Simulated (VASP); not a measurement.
# Ca3Mg (P-4m2) in VASP: single point with PBEsol

Aim: the single point of Ca3Mg with PBEsol.

Program: VASP 6.6.1. These are calculated values, not measurements. Logs are shortened: lines on timing, memory, paths and dates and some standing lists are left out, and cuts for length are marked.

## 1. The cell of the first run

It takes space group P-4m2 (No. 115, tetragonal). The conventional cell has a = 5.591 Å, b = 5.591 Å, c = 5.115 Å, α = 90.00°, β = 90.00°, γ = 90.00°. Ca (site symmetry 2mm) has 8 Ca at 3.57 to 4.03 Å and 4 Mg at 3.57 to 4.03 Å within 4.7 Å. Within 4.7 Å of Ca (site symmetry -4m2) lie 8 Ca at 3.57 to 4.03 Å and 4 Mg at 3.95 Å. Mg (site symmetry -4m2) has 12 Ca at 3.57 to 4.03 Å within 4.7 Å.

## 2. Single point, PBEsol (strained and its atoms moved)

Contents of INCAR:

```
SYSTEM = Ca3Mg
PREC = Accurate ; ENCUT = 520
EDIFF = 1E-7 ; ISMEAR = 0
SIGMA = 0.1 ; LREAL = .FALSE.
LASPH = .TRUE. ; NELM = 100
ALGO = Fast ; ISIF = 2
LWAVE = .FALSE. ; LCHARG = .TRUE.
GGA = PS ; LELF = .TRUE.
LVHAR = .TRUE. ; NBANDS = 24
```

Contents of KPOINTS:

```
regular mesh
0
G
  8 8 8
  0 0 0
```

Contents of POSCAR:

```
Ca3Mg
1.0
    5.1154461258      0.0000000000      0.0000000000
    0.0000000000      5.5914393345      0.0000000000
    0.0000000000      0.0000000000      5.5914393345
Ca Mg
3 1
Direct
    0.4331507161      0.5000000000      0.0000000000
    0.5668492839      0.0000000000      0.5000000000
    0.0000000000      0.5000000000      0.5000000000
    0.0000000000      0.0000000000      0.0000000000
```

Potentials or basis: VASP PAW PBE potentials, release 64 (Ca_sv, Mg).

The run is started by

```
cat potpaw_PBE.64/Ca_sv/POTCAR potpaw_PBE.64/Mg/POTCAR > POTCAR
mpirun -np 1 vasp_std > vasp.out
```

OUTCAR:

```text
SYSTEM = Ca3Mg
   PREC = Accurate
   ENCUT = 520
   EDIFF = 1E-7
   ISMEAR = 0
   LREAL = .FALSE.
   LASPH = .TRUE.
   NELM = 100
   ISIF = 2
   GGA = PS

 ion  position               nearest neighbor table
   1  0.433  0.500  0.000-
   2  0.567  0.000  0.500-
   3  0.000  0.500  0.500-
   4  0.000  0.000  0.000-

  LATTYP: Found a simple tetragonal cell.
 ALAT       =     5.5914393345
 C/A-ratio  =     0.9148710770

  Lattice vectors:

 A1 = (   0.0000000000,   5.5914393345,   0.0000000000)
 A2 = (   0.0000000000,   0.0000000000,   5.5914393345)
 A3 = (   5.1154461258,   0.0000000000,   0.0000000000)

Analysis of symmetry for initial positions (statically):
=====================================================================
 Subroutine PRICEL returns:
 Original cell was already a primitive cell.

 Routine SETGRP: Setting up the symmetry group for a
 simple tetragonal supercell.

 Subroutine GETGRP returns: Found  8 space group operations
 (whereof  8 operations were pure point group operations)
 out of a pool of 16 trial point group operations.

The static configuration has the point symmetry D_2d.

Analysis of symmetry for dynamics (positions and initial velocities):
=====================================================================
 Subroutine PRICEL returns:
 Original cell was already a primitive cell.

 Routine SETGRP: Setting up the symmetry group for a
 simple tetragonal supercell.

 Subroutine GETGRP returns: Found  8 space group operations
 (whereof  8 operations were pure point group operations)
 out of a pool of 16 trial point group operations.

The dynamic configuration has the point symmetry D_2d.

 Subroutine INISYM returns: Found  8 space group operations
 (whereof  8 operations are pure point group operations),
 and found     1 'primitive' translations

----------------------------------------------------------------------------------------

                                     Primitive cell

  volume of cell :     159.9303

  direct lattice vectors                    reciprocal lattice vectors
     5.115446126  0.000000000  0.000000000     0.195486371  0.000000000  0.000000000
     0.000000000  5.591439335  0.000000000     0.000000000  0.178844827  0.000000000
     0.000000000  0.000000000  5.591439335     0.000000000  0.000000000  0.178844827

  length of vectors
     5.115446126  5.591439335  5.591439335     0.195486371  0.178844827  0.178844827

  position of ions in fractional coordinates (direct lattice)
     0.433150716  0.500000000  0.000000000
     0.566849284  0.000000000  0.500000000
     0.000000000  0.500000000  0.500000000
     0.000000000  0.000000000  0.000000000

  ion indices of the primitive-cell ions
   primitive index   ion index
                 1           1
                 2           2
                 3           3
                 4           4

----------------------------------------------------------------------------------------

 KPOINTS: regular mesh

Automatic generation of k-mesh.
 Grid dimensions read from file:
 generate k-points for:    8    8    8

 Generating k-lattice:

  Cartesian coordinates                     Fractional coordinates (reciprocal lattice)
     0.024435796  0.000000000  0.000000000     0.125000000  0.000000000  0.000000000
     0.000000000  0.022355603  0.000000000     0.000000000  0.125000000  0.000000000
     0.000000000  0.000000000  0.022355603     0.000000000  0.000000000  0.125000000

  Length of vectors
     0.024435796  0.022355603  0.022355603

  Shift w.r.t. Gamma in fractional coordinates (k-lattice)
     0.000000000  0.000000000  0.000000000

 Subroutine IBZKPT returns following result:
 ===========================================

 Found     75 irreducible k-points:

 Following reciprocal coordinates:
            Coordinates               Weight
  0.000000  0.000000  0.000000      1.000000
  0.125000  0.000000  0.000000      2.000000
  0.250000  0.000000  0.000000      2.000000
  0.375000  0.000000  0.000000      2.000000
  0.500000  0.000000  0.000000      1.000000
  0.000000  0.125000  0.000000      4.000000
[... 16 lines left out ...]
  0.250000  0.500000  0.000000      4.000000
  0.375000  0.500000  0.000000      4.000000
 [... further k-points ...]
   k-points           NKPTS =     75   k-points in BZ     NKDIM =     75   number of bands    NBANDS=     24
   number of dos      NEDOS =    301   number of ions     NIONS =      4
   total plane-waves  NPLWV =  70560
   dimension x,y,z NGX =    40 NGY =   42 NGZ =   42
   dimension x,y,z NGXF=    80 NGYF=   84 NGZF=   84
   ions per type =               3   1
   NGX,Y,Z   is equivalent  to a cutoff of  13.00, 12.49, 12.49 a.u.
   NGXF,Y,Z  is equivalent  to a cutoff of  26.00, 24.98, 24.98 a.u.
 SYSTEM =  Ca3Mg
   PREC   = accura    normal or accurate (medium, high low for compatibility)
   ISTART =      0    job   : 0-new  1-cont  2-samecut
   ICHARG =      2    charge: 1-file 2-atom 10-const
   ISPIN  =      1    spin polarized calculation?
   LNONCOLLINEAR =      F non collinear calculations
   LSORBIT =      F    spin-orbit coupling
   LASPH  =      T    aspherical Exc in radial PAW
   ENCUT  =  520.0 eV  38.22 Ry    6.18 a.u.   9.51 10.40 10.40*2*pi/ulx,y,z
   NELM   =    100;   NELMIN=  2; NELMDL= -5     # of ELM steps
   EDIFF  = 0.1E-06   stopping-criterion for ELM
   LREAL  =      F    real-space projection
   EDIFFG = 0.1E-05   stopping-criterion for IOM
   NSW    =      0    number of steps for IOM
   IBRION =     -1    ionic relax: 0-MD 1-quasi-New 2-CG
   NFREE  =      0    steps in history (QN), initial steepest desc. (CG)
   ISIF   =      2    stress and relaxation
   ISYM   =      2    0-nonsym 1-usesym 2-fastsym
   POTIM  = 0.5000    time-step for ionic-motion
   TEBEG  =    0.0;   TEEND  =   0.0 temperature during run
   PSTRESS=    0.0 pullay stress
   NELECT =      32.0000    total number of electrons
   NUPDOWN=      -1.0000    fix difference up-down
   EMIN   =  10.00;   EMAX   =-10.00  energy-range for DOS
   EFERMI =   0.00;   METHOD = LEGACY
   ISMEAR =     0;   SIGMA  =   0.10  broadening in eV -4-tet -1-fermi 0-gaus
   EFERMI_NEDOS =   21; number of points for ismear=-14 and -15
   IALGO  =     68    algorithm
   IMIX   =      4    mixing-type and parameters
     AMIX     =   0.40;   BMIX     =  1.00
     AMIX_MAG =   1.60;   BMIX_MAG =  1.00
  volume/ion in A,a.u.               =      39.98       269.82
  Fermi-wavevector in a.u.,A,eV,Ry     =   0.957520  1.809451 12.474430  0.916845
  Thomas-Fermi vector in A             =   2.086545
   LORBIT       =      0    0 simple, 1 ext, 2 COOP (PROOUT), +10 PAW based schemes
   GGA     = PS    functional components
   LHFCALC =     F    Hartree Fock is set to
   AEXX    =    0.0000 exact exchange contribution
   IVDW    =     0    specifies the selected vdW correction
   LEPSILON=     F    determine dielectric tensor
   LRPA    =     F    only Hartree local field effects (RPA)
 non-spin polarized calculation
 RMM-DIIS sequential band-by-band and
 Gauss-broadening in eV      SIGMA  =   0.10
  energy-cutoff  :      520.00
  volume of cell :      159.93
 maximum number of plane-waves:      4351
 NGX is ok and might be reduce to    40
   NGX = 19   NGY = 21   NGZ = 21

 number of electron      31.9999990 magnetization

 Free energy of the ion-electron system (eV)
  ---------------------------------------------------
  ext. energy  EPLUGINS =         0.00000000
  ---------------------------------------------------
  free energy    TOTEN  =        -7.81470119 eV

  energy without entropy =       -7.78784818  energy(sigma->0) =       -7.80127469

 E-fermi :   1.6443     XC(G=0):  -7.7223

 val. band max:        1.6441928838   @ k =   0.5000   0.5000   0.3750
 cond. band min:       1.6447908477   @ k =   0.1250   0.5000   0.0000
 fundamental gap:      0.0005979639
 Fermi energy:         1.6443165635

 k-point     1 :       0.0000    0.0000    0.0000
  band No.  band energies     occupation
      1     -40.2708      2.00000
      2     -40.2600      2.00000
      3     -40.2295      2.00000
      4     -21.3927      2.00000
      5     -21.3927      2.00000
      6     -21.3692      2.00000
[... 16 lines left out ...]
     23       4.2913      0.00000
     24       4.2922      0.00000

 k-point     2 :       0.1250    0.0000    0.0000
  band No.  band energies     occupation
      1     -40.2703      2.00000
      2     -40.2603      2.00000
      3     -40.2298      2.00000
      4     -21.3897      2.00000
      5     -21.3897      2.00000
      6     -21.3661      2.00000
[... 16 lines left out ...]
     23       4.2893      0.00000
     24       4.2919      0.00000

 k-point     3 :       0.2500    0.0000    0.0000
  band No.  band energies     occupation
      1     -40.2690      2.00000
      2     -40.2609      2.00000
      3     -40.2304      2.00000
      4     -21.3816      2.00000
      5     -21.3816      2.00000
      6     -21.3574      2.00000
[... 16 lines left out ...]
     23       4.2530      0.00000
     24       4.2966      0.00000

 k-point     4 :       0.3750    0.0000    0.0000
  band No.  band energies     occupation
      1     -40.2673      2.00000
      2     -40.2618      2.00000
      3     -40.2310      2.00000
      4     -21.3716      2.00000
      5     -21.3716      2.00000
      6     -21.3450      2.00000
[... 16 lines left out ...]
     23       3.9555      0.00000
     24       4.1432      0.00000

 k-point     5 :       0.5000    0.0000    0.0000
  band No.  band energies     occupation
      1     -40.2663      2.00000
      2     -40.2625      2.00000
      3     -40.2313      2.00000
      4     -21.3664      2.00000
      5     -21.3664      2.00000
      6     -21.3351      2.00000
[... 16 lines left out ...]
     23       3.7542      0.00000
     24       4.1472      0.00000

 k-point     6 :       0.0000    0.1250    0.0000
  band No.  band energies     occupation
      1     -40.2703      2.00000
      2     -40.2603      2.00000
      3     -40.2298      2.00000
      4     -21.3914      2.00000
      5     -21.3895      2.00000
      6     -21.3677      2.00000
[... 16 lines left out ...]
     23       4.2074      0.00000
     24       4.3287      0.00000
[... 379 lines left out ...]
 k-point    21 :       0.0000    0.5000    0.0000
  band No.  band energies     occupation
      1     -40.2658      2.00000
      2     -40.2632      2.00000
      3     -40.2314      2.00000
      4     -21.3827      2.00000
      5     -21.3697      2.00000
      6     -21.3505      2.00000
[... 16 lines left out ...]
     23       3.7304      0.00000
     24       3.7934      0.00000

 k-point    22 :       0.1250    0.5000    0.0000
  band No.  band energies     occupation
      1     -40.2656      2.00000
      2     -40.2632      2.00000
      3     -40.2315      2.00000
      4     -21.3799      2.00000
      5     -21.3712      2.00000
      6     -21.3571      2.00000
[... 16 lines left out ...]
     23       3.7172      0.00000
     24       3.8619      0.00000

 k-point    23 :       0.2500    0.5000    0.0000
  band No.  band energies     occupation
      1     -40.2651      2.00000
      2     -40.2632      2.00000
      3     -40.2320      2.00000
      4     -21.3745      2.00000
      5     -21.3727      2.00000
      6     -21.3689      2.00000
[... 16 lines left out ...]
     23       3.7313      0.00000
     24       3.8222      0.00000

 k-point    24 :       0.3750    0.5000    0.0000
  band No.  band energies     occupation
      1     -40.2646      2.00000
      2     -40.2632      2.00000
      3     -40.2325      2.00000
      4     -21.3783      2.00000
      5     -21.3776      2.00000
      6     -21.3645      2.00000
[... 16 lines left out ...]
     23       3.7400      0.00000
     24       3.8834      0.00000

 [... further k-points ...]
[... 5 lines left out ...]
  --------------------------------------------------------------------------------------
  -------------------------------------------------------------------------------------
  Total       -1.8931301     -1.8862608     -1.8862608      0.0000000      0.0000000     -0.0000000
  in kB      -18.9653255    -18.8965082    -18.8965082      0.0000000      0.0000000     -0.0000000
  external PRESSURE =     -18.9194473 kB  Pullay stress =       0.0000000 kB

 VOLUME and BASIS-vectors are now :
 -----------------------------------------------------------------------------
  energy-cutoff  :      520.00
  volume of cell :      159.93
      direct lattice vectors                 reciprocal lattice vectors
     5.115446126  0.000000000  0.000000000     0.195486371  0.000000000  0.000000000
     0.000000000  5.591439335  0.000000000     0.000000000  0.178844827  0.000000000
     0.000000000  0.000000000  5.591439335     0.000000000  0.000000000  0.178844827

 POSITION                                       TOTAL-FORCE (eV/Angst)
 -----------------------------------------------------------------------------------
      2.21576      2.79572      0.00000         0.640217      0.000000      0.000000
      2.89969      0.00000      2.79572        -0.640217      0.000000     -0.000000
      0.00000      2.79572      2.79572         0.000000      0.000000      0.000000
      0.00000      0.00000      0.00000         0.000000     -0.000000      0.000000
 -----------------------------------------------------------------------------------
    total drift:                               -0.000000     -0.000000     -0.000000

  FREE ENERGIE OF THE ION-ELECTRON SYSTEM (eV)
  ---------------------------------------------------
  free  energy   TOTEN  =        -7.8147011935 eV

  energy  without entropy=       -7.7878481770  energy(sigma->0) =       -7.80127469
```

It took 8.2 min on 1 thread of Intel Xeon Platinum 8259CL at 2.50GHz (Skylake/Cascade Lake), shared host; peak memory 0.43 GiB.

Results:

| Quantity | Value |
| --- | --- |
| Free energy | -7.8147 eV |
| Pressure | -1.9 GPa |
| Largest force | 0.640 eV/Å |
| Band gap on the k mesh | zero (bands 16 and 17 overlap by 0.78 eV) |

Forces on the atoms (eV/Å):
```
Ca   0.640  0.000  0.000
Ca  -0.640  0.000  0.000
Ca   0.000  0.000  0.000
Mg   0.000  0.000  0.000
```

Caveat: the cell differs from its parent crystal (strained and its atoms moved); the PAW data sets were made with another functional, which shifts forces and pressure a little.
